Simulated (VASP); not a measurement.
# ZnS, energy and pressure at two fixed cells: which settings are enough?

ZnS, R3m (no. 160), 2 atoms in the cell. SCAN; PAW potentials Zn, S (PBE set). VASP 6.6.1.

Wanted: energy difference within 1 meV/atom; pressure within 0.1 GPa; forces within 0.005 eV/Å; gap on the mesh within 0.01 eV.

Second cell: the displaced cell, volume scaled by 1.03.

The series start from ENCUT (eV): 520; k mesh: 6 x 6 x 6; PREC and ADDGRID: Accurate; LMAXTAU: 6; LASPH: yes; EDIFF (eV): 1e-7; ALGO and mixing: Normal; LREAL: no; GGA_COMPAT: no. Each series keeps the choices made before it, and each single choice may use up half of a tolerance. Times cover all steps of a run.

## ENCUT (eV)

| ENCUT (eV) | Energy difference (meV/atom) | Pressure (GPa) | Forces, largest deviation (eV/Å) | Gap on the mesh (eV) | Time (s) |
|---|---|---|---|---|---|
| 300 | 8.8 | -1.53 | 0.0123 | 2.564 | 26 |
| 350 | 8.9 | -1.61 | 0.0132 | 2.569 | 29 |
| 400 | 8.7 | -1.66 | 0.0042 | 2.571 | 60 |
| 450 | 8.7 | -1.47 | 0.0048 | 2.573 | 61 |
| 520 | 8.5 | -1.36 | 0.0053 | 2.573 | 55 |
| 600 | 8.1 | -1.25 | 0.0038 | 2.574 | 72 |
| 700 | 8.9 | -1.26 | 0.0046 | 2.573 | 88 |
| 800 | 8.9 | -1.23 | 0.0046 | 2.573 | 90 |
| 900 (reference) | 9.1 | -1.33 | 0.0000 | 2.573 | 120 |

Chosen: 900; the next looser run is off by more than half of the tolerance, so convergence isn't shown beyond this value.

## k mesh

| k mesh | Energy difference (meV/atom) | Pressure (GPa) | Forces, largest deviation (eV/Å) | Gap on the mesh (eV) | Time (s) |
|---|---|---|---|---|---|
| 4 x 4 x 4 | 8.1 | -1.05 | 0.0000 | 2.565 | 72 |
| 6 x 6 x 6 | 9.1 | -1.33 | 0.0000 | 2.573 | 120 |
| 8 x 8 x 8 | 9.2 | -1.34 | 0.0000 | 2.574 | 252 |
| 10 x 10 x 10 (reference) | 9.2 | -1.34 | 0.0000 | 2.574 | 345 |

Chosen: 6 x 6 x 6, the loosest value from which every tighter one stays within half of the tolerance.

## PREC and ADDGRID

| PREC and ADDGRID | Energy difference (meV/atom) | Pressure (GPa) | Forces, largest deviation (eV/Å) | Gap on the mesh (eV) | Time (s) |
|---|---|---|---|---|---|
| Low | 9.2 | -1.75 | 0.0232 | 2.571 | 52 |
| Normal | 8.8 | -1.34 | 0.0051 | 2.571 | 60 |
| Accurate | 9.1 | -1.33 | 0.0000 | 2.573 | 120 |
| Accurate, ADDGRID (reference) | 9.1 | -1.33 | 0.0000 | 2.573 | 137 |

Chosen: Accurate.

## LMAXTAU

| LMAXTAU | Energy difference (meV/atom) | Pressure (GPa) | Forces, largest deviation (eV/Å) | Gap on the mesh (eV) | Time (s) |
|---|---|---|---|---|---|
| 0 | 9.2 | -1.33 | 0.0001 | 2.573 | 121 |
| 2 | 9.2 | -1.33 | 0.0001 | 2.573 | 116 |
| 4 | 9.1 | -1.33 | 0.0000 | 2.573 | 119 |
| 6 | 9.1 | -1.33 | 0.0000 | 2.573 | 120 |
| 8 (reference) | 9.1 | -1.33 | 0.0000 | 2.573 | 120 |

Chosen: 0.

## LASPH

| LASPH | Energy difference (meV/atom) | Pressure (GPa) | Forces, largest deviation (eV/Å) | Gap on the mesh (eV) |
|---|---|---|---|---|
| no | 9.8 | -1.43 | 0.0064 | 2.576 |
| yes (reference) | 9.2 | -1.33 | 0.0000 | 2.573 |

Chosen: yes; the one before it in the list is off by more than half of the tolerance.

## EDIFF (eV)

| EDIFF (eV) | Energy difference (meV/atom) | Pressure (GPa) | Forces, largest deviation (eV/Å) | Gap on the mesh (eV) |
|---|---|---|---|---|
| 0.0001 | 9.1 | -1.67 | 0.0000 | 2.574 |
| 1e-5 | 9.2 | -1.31 | 0.0000 | 2.573 |
| 1e-6 | 9.2 | -1.31 | 0.0000 | 2.573 |
| 1e-7 | 9.2 | -1.33 | 0.0000 | 2.573 |
| 1e-8 (reference) | 9.2 | -1.33 | 0.0000 | 2.573 |

Chosen: 1e-5.

## ALGO and mixing

| ALGO and mixing | Energy difference (meV/atom) | Pressure (GPa) | Forces, largest deviation (eV/Å) | Gap on the mesh (eV) |
|---|---|---|---|---|
| Normal | 9.2 | -1.31 | 0.0000 | 2.573 |
| Fast | 9.2 | -0.93 | 0.0001 | 2.574 |
| All | 9.2 | -1.30 | 0.0000 | 2.573 |
| Damped, TIME 0.4 | 9.2 | -1.24 | 0.0001 | 2.573 |
| Normal, LMIXTAU off | 9.2 | -1.54 | 0.0000 | 2.573 |

Chosen: Normal.

All of these runs have EDIFF = 1e-5, as chosen above, so part of the differences may be unfinished self-consistency.

## LREAL

| LREAL | Energy difference (meV/atom) | Pressure (GPa) | Forces, largest deviation (eV/Å) | Gap on the mesh (eV) |
|---|---|---|---|---|
| no | 9.2 | -1.31 | 0.0000 | 2.573 |
| Auto | 9.2 | -1.34 | 0.0005 | 2.573 |

Chosen: no.

## GGA_COMPAT

| GGA_COMPAT | Energy difference (meV/atom) | Pressure (GPa) | Forces, largest deviation (eV/Å) | Gap on the mesh (eV) |
|---|---|---|---|---|
| no | 9.2 | -1.31 | 0.0000 | 2.573 |
| yes | 9.1 | -1.31 | 0.0000 | 2.573 |

Chosen: no.

## All choices together

| Input | Energy difference (meV/atom) | Pressure (GPa) | Forces, largest deviation (eV/Å) | Gap on the mesh (eV) | Time (s) |
|---|---|---|---|---|---|
| program defaults, coarse mesh (naive) | 6.1 | -1.05 | 0.0082 | 2.553 | 3.2 |
| chosen settings | 9.2 | -1.31 | 0.0001 | 2.573 | 90 |
| reference settings throughout | 9.2 | -1.35 | 0.0000 | 2.574 | 364 |

The chosen settings stay within the tolerance of the reference run, but the reference itself isn't shown to be converged in: ENCUT (eV).

Values of the reference run: Forces: 0.1442, 0.1442, 0.1442, -0.1442, -0.1442, -0.1442 eV/Å.

## The input

INCAR:
```
SYSTEM = ZnS
PREC = Accurate
ENCUT = 900
EDIFF = 1E-5
ISMEAR = 0
SIGMA = 0.02
LREAL = .FALSE.
LASPH = .TRUE.
GGA_COMPAT = .FALSE.
ALGO = Normal
NELM = 150
ISIF = 2
LWAVE = .FALSE.
LCHARG = .FALSE.
METAGGA = SCAN
LMIXTAU = .TRUE.
NBANDS = 16
KPAR = 4
LMAXTAU = 0
```

KPOINTS:
```
Automatic mesh
0
Gamma
  6 6 6
  0 0 0
```

POSCAR.step1:
```
ZnS
1.0
    0.0000000000      2.7287542152      2.7287542152
    2.7287542152      0.0000000000      2.7287542152
    2.7287542152      2.7287542152      0.0000000000
Zn S
1 1
Direct
    0.7500000000      0.7500000000      0.7500000000
    0.0053418800      0.0053418800      0.0053418800
```

POSCAR.step2:
```
ZnS
1.0
    0.0000000000      2.7020000000      2.7020000000
    2.7020000000      0.0000000000      2.7020000000
    2.7020000000      2.7020000000      0.0000000000
Zn S
1 1
Direct
    0.7500000000      0.7500000000      0.7500000000
    0.0053418800      0.0053418800      0.0053418800
```

Commands (each step's output is kept before the next begins):
```
cat potpaw_PBE.64/Zn/POTCAR potpaw_PBE.64/S/POTCAR > POTCAR
cp POSCAR.step1 POSCAR
mpirun -np 4 vasp_std > vasp.out
rm WAVECAR CHG
cp POSCAR.step2 POSCAR
mpirun -np 4 vasp_std > vasp.out
```

Limits: One atom is displaced by 0.05 Å on purpose; pressure, forces and gap belong to that cell (POSCAR.step2), and the energy difference is that of POSCAR.step1 less this one; the gap is that of the mesh's own k points, so odd and even meshes can disagree.

The chosen input took VASP 6.6.1 90 s on 4 cores (AMD EPYC 9R45 (Zen 5)), a shared host.

## An input that fails: cutoff far too low

It runs to its end, but against the unchanged starting input it is off by 22.7 meV/atom in the energy difference, 238.98 GPa in the pressure, 0.0121 eV/Å in the forces, 0.196 eV in the gap on the mesh.

Changes against the starting input:
```
(all steps)
- ENCUT = 520
+ ENCUT = 150
```
